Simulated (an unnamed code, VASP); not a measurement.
## Ti (Titanium) in two plane-wave programs

One calculation is typed for both programs; each brings its own data sets. How far apart do they land? The cell is taken from a series of runs on this material, whose earlier steps may have relaxed, scaled, displaced or heated it; both programs get it as it stands.

Program: the unnamed code. Level of theory: plane waves, with VASP 6.6.1 beside it; PBEsol. Results are calculated unless marked as measured.

## Step 1: Starting point

It takes space group Cmcm (No. 63, orthorhombic). Conventional cell: a = 3.208 Å, b = 4.537 Å, c = 4.537 Å, α = 90.00°, β = 90.00°, γ = 90.00°. Ti has 8 Ti at 2.78 Å nearest.

## Step 2: unnamed code: single point, PBEsol, pair 1

The unnamed code runs on its default PAW (the set named soft_2) files.

A single point takes one fixed geometry, so differences don't come from the geometry; what else differs is listed under the comparison.

Input file input.yaml:

```yaml
crystal:
  lattice:
    - [-1.603974307, 1.603974307, 1.603974307]
    - [1.603974307, -1.603974307, 1.603974307]
    - [3.207948614, 3.207948614, 0.0]
  atoms:
    - { symbol: Ti, position: [-0.008816934, 0.008816934, 0.0] }
    - { symbol: Ti, position: [0.508816934, 0.491183066, 0.5] }
kpoints:
  mp_grid: { grid: [14, 14, 8] }
hamiltonian:
  xc: pbesol
scf:
  occupations: { method: methfessel_paxton, width: 0.15 }
output:
  forces: true
  stress: true
  eigenvalues: true
```

Run with:

```
$ dft run input.yaml --threads 4 --pin off --max-ram 7168MiB --backend cpu --events-out ev --progress --plain --runs-dir out
```

Numbers of over 12 decimals in the logs are rounded to 6 here.

What it wrote:

```text
Engine: dft, aarch64-unknown-linux-gnu
Pseudopotentials: kind: paw
Pseudopotential: Ti, paw, valence charge 12, recommended cutoff 420 eV (normal), Ti.paw
Functional definition: PBEsol
  exchange = pbesol_x
  correlation = pbesol_c
Crystal: 2 atoms, lattice volume = 33.013 Å³
Basis set: ecut = 420 eV, 649 PW (Γ), exchange–correlation on 40×40×64 points (8 copies of the dense FFT grid, shifted against one another)
Bands: 16, of which v1, the nominal top of the filled ones, is band 12 counted from 1 (11 counted from 0)
Symmetry: 8 space group operations
Space group: Cmcm (ITA 63), of the structure as read, at distance tolerance 3.2e-5 Å
k-points: 285 of 1568
Non-local potential: Ti, projectors of the file, l = 0: 3, l = 1: 2, l = 2: 3, l = 3: 1
PAW form: soft (Blöchl's): semilocal exchange-correlation on the pseudo side does not see the compensation charge
PAW frozen core: Ti, regenerated for the run's functional, and the local potential with it (the file was generated under x = pbe(κ = 0.804, μ = 0.219515), c = pbe(β = 0.066725))
PAW one-centre angular grid: Ti, 590 points (default); XC on 64 Gauss nodes
Initial density: superposition of atomic densities (neutral atoms: chi_scale 0, normalization atom), corrected by the library's trained network
Initial wavefunctions: pseudopotential atomic-orbital guess
Functional: x = pbesol(κ = 0.804, μ = 0.123457), c = pbesol(β = 0.046)
SCF iter   1: F=—  HF=-4947.593978 eV  |F-HF|=—  |Δ(HF+E_count)|=         —  Δρ=5.66e-3  dr2=6.63e-3  ethr=1.77e-3  ⟨swp⟩=3.3  Hψ=18339  notcnv=0
preconditioner: auto → none  [metal: Δε(μ)=0.001 eV  Ē_g=3.037 eV  σ=0.150 eV  W_gap=0.00  n_scr=6 (ndim 8)  ℏωp=18.3 eV  f_vac=0.000  D(μ)=4.31/eV (n_scr^D=70)  sad-step TF]
SCF iter   2: F=—  HF=-4947.591761 eV  |F-HF|=—  |Δ(HF+E_count)|=   2.22e-3  S|Δr|=    0.00e0  Δρ=2.56e-3  dr2=1.31e-3  ethr=2.76e-5  ⟨swp⟩=2.0  Hψ=8358  notcnv=0
SCF iter   3: F=—  HF=-4947.591474 eV  |F-HF|=—  |Δ(HF+E_count)|=   2.88e-4  S|Δr|=    0.00e0  Δρ=3.01e-4  dr2=1.50e-5  ethr=5.46e-6  ⟨swp⟩=3.0  Hψ=8183  notcnv=0
SCF iter   4: F=—  HF=-4947.591444 eV  |F-HF|=—  |Δ(HF+E_count)|=   2.92e-5  S|Δr|=    0.00e0  Δρ=3.57e-5  dr2=3.18e-7  ethr=6.27e-8  ⟨swp⟩=1.8  Hψ=5290  notcnv=0
SCF iter   5: F=-4947.591444 eV  HF=-4947.591444 eV  |F-HF|=1.55e-8  |Δ(HF+E_count)|=   3.37e-8  S|Δr|=    0.00e0  Δρ=9.77e-6  dr2=1.94e-8  ethr=4.17e-10  ⟨swp⟩=5.0  Hψ=19022  notcnv=0
SCF 1 converged in 5 iterations: F = -4947.591444 eV  dr2 = 1.94e-8
  greatest PAW one-centre occupation: 0.999 electrons in one spin orbital (limit 2), on the Ti atom at site 1 (counted from 0), in its partial waves of l = 0
SCF converged after 5 iterations
Stability not checked: this state was not tested for a lower state beside it, because cold or Methfessel-Paxton smearing, or corrected tetrahedra, fill the levels in a way that the test cannot read (fill_not_monotonic; see scf.lower_state_search)
Free energy (F): -4947.591444 eV
Harris-Foulkes:  -4947.591444 eV  (|F-HF|=1.55e-8)
Internal energy: -4947.591157 eV  (E = F + TS)
E sigma→0 (E₀):  -4947.591372 eV
Entropy (-TS):   -0.000287 eV (-0.144 meV/atom)
Fermi energy:    13.798344 eV
--- Per-component energies (eV) ---
  E_band       = -293.170080
  E_kinetic    = 547.407660
  E_local      = -1571.654572  (includes V_loc(G=0)·N_el)
  E_nonlocal   = 19.604415
  E_hartree    = 648.733765
  E_xc         = -194.005929
  E_vxc        = -243.826389  (∫ρ·V_xc dr)
  E_paw        = -2045.677210  (= ΣΔE_a)
  E_vpaw       = -342.167170  (= ΣTr[D̂ρ^β])
  E_aug_tail   = 0.000238  (compensation charges beyond the density's cutoff)
  E_ewald      = -2352.278293
  E_core_change = 0.278769  (= ΣΔE_core)
  E_smearing   = -0.000287  (= −TS)
  E_closure    = -0.000000  (closes the sum)
  Σ components = -4947.591444   (vs F -4947.591444, Δ=0.00e0)
--- Forces (eV/Å), atoms counted from 1 ---
  atom   1  Ti     0.12085689    -0.12085689     0.00000000
  atom   2  Ti    -0.12085689     0.12085689     0.00000000
  max |Σ_I F_I| component: 1.39e-17 eV/Å
--- Stress (GPa, compression-positive) ---
        0.107219      -0.180874       0.000000
       -0.180874       0.107219       0.000000
        0.000000       0.000000       0.249922
  P = ⅓ Tr σ = 0.1548 GPa (1.548 kbar)
--- Band table (eV; the first three rows and the last of 285) ---
  k-point 0: bands = [... 8 lower, 7.7727, 11.2202, 13.3489, 14.8303, 14.8449, 14.8455, 15.1060, 16.7136]
  k-point 1: bands = [... 8 lower, 7.9131, 11.1780, 13.3967, 14.7635, 14.8251, 14.8403, 14.9512, 16.6398]
  k-point 2: bands = [... 8 lower, 8.3206, 10.9710, 13.5359, 14.3671, 14.5787, 14.7364, 15.2601, 16.4662]
  k-point 284: bands = [... 8 lower, 12.1217, 12.1217, 12.7345, 12.7345, 15.0882, 15.0882, 15.7957, 15.7957]
```

Wall time 1.6 s (4 threads of Arm Neoverse V2, shared host).

In the SCF lines HF is the Harris–Foulkes energy and dr2 the Hartree energy of the density residual, in eV; the loop may stop once dr2 is under the threshold and the program's other checks hold. Hψ counts applications of the Hamiltonian.

The run ends at a pressure of 0.15 GPa, with forces up to 0.17 eV/Å.

## Step 3: VASP: single point, PBEsol, pair 1

The same cell, functional, mesh and smearing now go to VASP, with its own data sets.

Lines of VASP's logs that name or quote its potential files are left out.

Input file INCAR:

```
SYSTEM = Ti
PREC = Accurate
ENCUT = 500
EDIFF = 1E-06
NELM = 120
ISMEAR = 1
SIGMA = 0.15
LREAL = .FALSE.
ALGO = Normal
GGA = PS
NBANDS = 18
LASPH = .TRUE.
LORBIT = 11
LWAVE = .FALSE.
LCHARG = .FALSE.
ISIF = 2
GGA_COMPAT = .FALSE.
KPAR = 2
```

Input file POSCAR:

```
Ti
1.0
   -1.6039743070      1.6039743070      1.6039743070
    1.6039743070     -1.6039743070      1.6039743070
    3.2079486140      3.2079486140      0.0000000000
Ti
2
Direct
    0.9911830660      0.0088169340      0.0000000000
    0.5088169340      0.4911830660      0.5000000000
```

Input file KPOINTS:

```
Automatic mesh
0
Gamma
14 14 8
0 0 0
```

The projector-augmented-wave data sets are Ti_sv (PBE family, release 64).

Run with:

```
$ mpirun -np 2 vasp_std
```

What it wrote:

```text
[banner, memory and clock lines left out]
running    2 mpi-ranks, on    1 nodes
 distrk:  each k-point on    1 cores,    2 groups
 distr:  one band on    1 cores,    1 groups

 POSCAR found type information on POSCAR Ti
 POSCAR found :  1 types and       2 ions
|                                                                             |
|               ----> ADVICE to this user running VASP <----                  |
|                                                                             |
|     You enforced a specific xc type in the INCAR file but a different       |
|     [... a line on the potential file left out ...]
|     I HOPE YOU KNOW WHAT YOU ARE DOING!                                     |
|                                                                             |

 LDA part: xc-table for (Slater+PW92), standard interpolation
 POSCAR, INCAR and KPOINTS ok, starting setup
 FFT: planning ... GRIDC
 FFT: planning ... GRID_SOFT
 FFT: planning ... GRID
 WAVECAR not read
 entering main loop
       N       E                     dE             d eps       ncg     rms          rms(c)
DAV:   1     0.246212213426E+03    0.24621E+03   -0.12527E+04 10260   0.163E+03
DAV:   2     0.572205345741E+01   -0.24049E+03   -0.23743E+03 10438   0.448E+02
DAV:   3    -0.178729835763E+02   -0.23595E+02   -0.23241E+02 19232   0.122E+02
DAV:   4    -0.186006210791E+02   -0.72764E+00   -0.72516E+00 12086   0.210E+01
DAV:   5    -0.186333615422E+02   -0.32740E-01   -0.32734E-01 16144   0.335E+00    0.129E+01
DAV:   6    -0.164498595014E+02    0.21835E+01   -0.84329E+00 12068   0.300E+01    0.309E+00
DAV:   7    -0.164540496240E+02   -0.41901E-02   -0.70188E-01 15548   0.607E+00    0.201E+00
DAV:   8    -0.164887607404E+02   -0.34711E-01   -0.26518E-01 12274   0.614E+00    0.887E-01
DAV:   9    -0.164769360447E+02    0.11825E-01   -0.64888E-02 12296   0.289E+00    0.927E-02
DAV:  10    -0.164773440403E+02   -0.40800E-03   -0.27614E-03 14950   0.376E-01    0.798E-02
DAV:  11    -0.164773399970E+02    0.40433E-05   -0.21671E-04 13878   0.125E-01    0.270E-02
DAV:  12    -0.164773331546E+02    0.68424E-05   -0.15954E-05 12802   0.357E-02    0.382E-03
DAV:  13    -0.164773328477E+02    0.30688E-06   -0.18171E-06  8648   0.975E-03
   1 F= -.16477333E+02 E0= -.16477255E+02  d E =-.232755E-03
```

From OUTCAR (step 3):

```text
ion  position               nearest neighbor table
   1  0.991  0.009  0.000-   2 2.78   2 2.78   2 2.78   2 2.78
   2  0.509  0.491  0.500-   1 2.78   1 2.78   1 2.78   1 2.78

  LATTYP: Found a base centered orthorhombic cell.
 ALAT       =     3.2079486140
 B/A-ratio  =     1.4142135624
 C/A-ratio  =     1.4142135624

 Subroutine GETGRP returns: Found  8 space group operations
 (whereof  4 operations were pure point group operations)

The static configuration has the point symmetry C_2v.
 The point group associated with its full space group is D_2h.

 Found    285 irreducible k-points:

   k-points           NKPTS =    285   k-points in BZ     NKDIM =    285   number of bands    NBANDS=     18

   dimension x,y,z NGX =    20 NGY =   20 NGZ =   36
   dimension x,y,z NGXF=    40 NGYF=   40 NGZF=   72

   ENCUT  =  500.0 eV  36.75 Ry    6.06 a.u.   5.07  5.07  8.27*2*pi/ulx,y,z

   NELECT =      24.0000    total number of electrons

 k-points in reciprocal lattice and weights: Automatic mesh
   0.00000000  0.00000000  0.00000000       0.001
   0.07142857  0.00000000  0.00000000       0.003
   0.14285714  0.00000000  0.00000000       0.003
   0.21428571  0.00000000  0.00000000       0.003
   0.28571429  0.00000000  0.00000000       0.003
   0.35714286  0.00000000  0.00000000       0.003
   0.42857143  0.00000000  0.00000000       0.003
   0.50000000  0.00000000  0.00000000       0.001
   0.07142857  0.07142857  0.00000000       0.001
[...]
-0.42857143  0.42857143  0.50000000       0.001
   0.50000000  0.50000000  0.50000000       0.001

 average (electrostatic) potential at core
       1 -71.5440       2 -71.5440

 E-fermi :   8.4886

 k-point     1 :       0.0000    0.0000    0.0000
  band No.  band energies     occupation
    ...
      7     -23.5923      2.00000
      8     -23.5922      2.00000
      9       2.4343      2.00000
     10       5.9057      2.00000
     11       8.0383      2.00018
     12       9.5145     -0.00000
     13       9.5290     -0.00000
     14       9.5296     -0.00000
     15       9.8069     -0.00000
     16      11.3915     -0.00000
    ...

 k-point     2 :       0.0714    0.0000    0.0000
  band No.  band energies     occupation
    ...
      7     -23.6021      2.00000
      8     -23.5945      2.00000
      9       2.5723      2.00000
     10       6.0219      2.00000
     11       8.0502      2.00029
     12       9.4689     -0.00000
     13       9.4922     -0.00000
     14       9.5560     -0.00000
     15       9.6287     -0.00000
     16      11.3107     -0.00000
    ...

 k-point     3 :       0.1429    0.0000    0.0000
  band No.  band energies     occupation
    ...
      7     -23.6218      2.00000
      8     -23.6019      2.00000
      9       2.9734      2.00000
     10       6.3496      2.00000
     11       8.0603      2.00041
     12       9.0402     -0.00000
     13       9.3168     -0.00000
     14       9.3824     -0.00000
     15       9.9427     -0.00000
     16      11.1208     -0.00000
    ...

  Total       -0.0381143     -0.0381143     -0.0077080     -0.0376154     -0.0000000      0.0000000
  in kB       -1.8497626     -1.8497626     -0.3740829     -1.8255496     -0.0000000      0.0000000
  external PRESSURE =      -1.3578694 kB  Pullay stress =       0.0000000 kB

  energy-cutoff  :      500.00
  volume of cell :       33.01
      direct lattice vectors                 reciprocal lattice vectors
    -1.603974307  1.603974307  1.603974307    -0.155862846  0.155862846  0.311725692
     1.603974307 -1.603974307  1.603974307     0.155862846 -0.155862846  0.311725692
     3.207948614  3.207948614  0.000000000     0.155862846  0.155862846  0.000000000

 POSITION                                       TOTAL-FORCE (eV/Angst)
 -----------------------------------------------------------------------------------
     -1.57569      1.57569      1.60397         0.120716     -0.120716      0.000000
      1.57569      1.63226      1.60397        -0.120716      0.120716      0.000000
 -----------------------------------------------------------------------------------
    total drift:                               -0.000000     -0.000000     -0.000000

  FREE ENERGIE OF THE ION-ELECTRON SYSTEM (eV)
  ---------------------------------------------------
  free  energy   TOTEN  =       -16.4773328477 eV

  energy  without entropy=      -16.4771000926  energy(sigma->0) =      -16.47725526

 total charge
# of ion       s       p       d       tot
------------------------------------------
    1        2.255   6.120   1.956  10.331
    2        2.255   6.120   1.956  10.331
--------------------------------------------------
tot          4.510  12.239   3.912  20.661

[... 3 further parts left out ...]
```

The run ends at a pressure of -0.14 GPa, with forces up to 0.17 eV/Å.

## Step 4: Differences

Known differences besides the potentials themselves: the cutoff is 420 eV in the unnamed code and 500 eV in VASP; the unnamed code makes its cores anew for this functional, VASP keeps those of its PBE data sets. Total energies have different zeros and are not compared.

Both answers:

```csv
quantity,unnamed code,VASP,difference
pressure (GPa),0.15,-0.14,+0.29
```

Forces (eV/Å; atoms numbered as in POSCAR):

```csv
atom,"unnamed code x, y, z","VASP x, y, z"
Ti1,"0.121, -0.121, 0.000","0.121, -0.121, 0.000"
Ti2,"-0.121, 0.121, 0.000","-0.121, 0.121, 0.000"
```

The forces differ by 0.1 meV/Å r.m.s., which is 0.1 % of the r.m.s. force of 0.099 eV/Å (both taken over all components).

## Step 5: unnamed code: single point, PBEsol, pair 2

A single point takes one fixed geometry, so differences don't come from the geometry; what else differs is listed under the comparison.

The cell is taken from a series of runs on this material, whose earlier steps may have relaxed, scaled, displaced or heated it; both programs get it as it stands.

input.yaml, the sections that differ from step 2:

```yaml
crystal:
  lattice:
    - [-1.603974307, 1.603974307, 1.603974307]
    - [1.603974307, -1.603974307, 1.603974307]
    - [3.207948614, 3.207948614, 0.0]
  atoms:
    - { symbol: Ti, position: [-0.017633868, 0.017633868, 0.0] }
    - { symbol: Ti, position: [0.517633868, 0.482366132, 0.5] }
# kpoints, hamiltonian, scf, output: as in step 2
```

Run with:

```
$ dft run input.yaml --threads 4 --pin off --max-ram 7168MiB --backend cpu --events-out ev --progress --plain --runs-dir out
```

What it wrote:

```text
[...]
Crystal: 2 atoms, lattice volume = 33.013 Å³
Basis set: ecut = 420 eV, 649 PW (Γ), exchange–correlation on 40×40×64 points (8 copies of the dense FFT grid, shifted against one another)
Bands: 16, of which v1, the nominal top of the filled ones, is band 12 counted from 1 (11 counted from 0)
Symmetry: 8 space group operations
[...]
k-points: 285 of 1568
[...]
--- Band table (eV; the first three rows and the last of 285) ---
  k-point 0: bands = [... 8 lower, 7.7733, 11.2194, 13.3581, 14.8094, 14.8670, 14.8685, 15.1042, 16.6642]
  k-point 1: bands = [... 8 lower, 7.9137, 11.1772, 13.4020, 14.7416, 14.8390, 14.8425, 14.9764, 16.5722]
  k-point 2: bands = [... 8 lower, 8.3212, 10.9705, 13.5320, 14.3648, 14.5550, 14.7425, 15.2893, 16.4167]
  k-point 284: bands = [... 8 lower, 12.0608, 12.0608, 12.7931, 12.7931, 15.0830, 15.0830, 15.8095, 15.8095]
[key lines of the parts left out:]
SCF converged after 5 iterations
Free energy (F): -4947.610089 eV
Fermi energy:    13.804059 eV
P = ⅓ Tr σ = 0.2675 GPa (2.675 kbar)
```

Wall time 1.6 s (4 threads of Arm Neoverse V2, shared host).

The run ends at a pressure of 0.27 GPa, with forces up to 0.28 eV/Å.

## Step 6: VASP: single point, PBEsol, pair 2

The same cell, functional, mesh and smearing now go to VASP, with its own data sets.

INCAR is that of step 3.

Input file POSCAR:

```
Ti
1.0
   -1.6039743070      1.6039743070      1.6039743070
    1.6039743070     -1.6039743070      1.6039743070
    3.2079486140      3.2079486140      0.0000000000
Ti
2
Direct
    0.9823661320      0.0176338680      0.0000000000
    0.5176338680      0.4823661320      0.5000000000
```

KPOINTS is that of step 3.

Run with:

```
$ mpirun -np 2 vasp_std
```

What it wrote:

```text
[banner, memory and clock lines left out]
running    2 mpi-ranks, on    1 nodes
[...]
[... a notice as in an earlier step ...]

 LDA part: xc-table for (Slater+PW92), standard interpolation
 POSCAR, INCAR and KPOINTS ok, starting setup
[...]
entering main loop
       N       E                     dE             d eps       ncg     rms          rms(c)
DAV:   1     0.244686744590E+03    0.24469E+03   -0.12329E+04 10268   0.163E+03
DAV:   2     0.601314848469E+01   -0.23867E+03   -0.23562E+03 10424   0.449E+02
DAV:   3    -0.179013452944E+02   -0.23914E+02   -0.23568E+02 19318   0.122E+02
DAV:   4    -0.186273389011E+02   -0.72599E+00   -0.72371E+00 11946   0.212E+01
[...]
DAV:  11    -0.164959595185E+02   -0.33114E-05   -0.21587E-04 13666   0.124E-01    0.284E-02
DAV:  12    -0.164959520390E+02    0.74795E-05   -0.17663E-05 13120   0.378E-02    0.447E-03
DAV:  13    -0.164959518574E+02    0.18165E-06   -0.19191E-06  8790   0.103E-02
   1 F= -.16495952E+02 E0= -.16495954E+02  d E =0.609517E-05
```

[end of part 1 of 2]

[Lines on the potential files, build, host, timing and source positions are cut from VASP's logs without a mark.]

[Logs are printed without paths, hosts, clocks, repeated set-up lines and the standing remarks that a program may print on its own settings, such as how far it seeks lower states.]

[Hosts, paths, dates, database ids (printed as entryN), source tags and the programs' standing remarks are cut or masked in the printed files.]

[VASP runs that did not converge can be left out without a line of their own.]
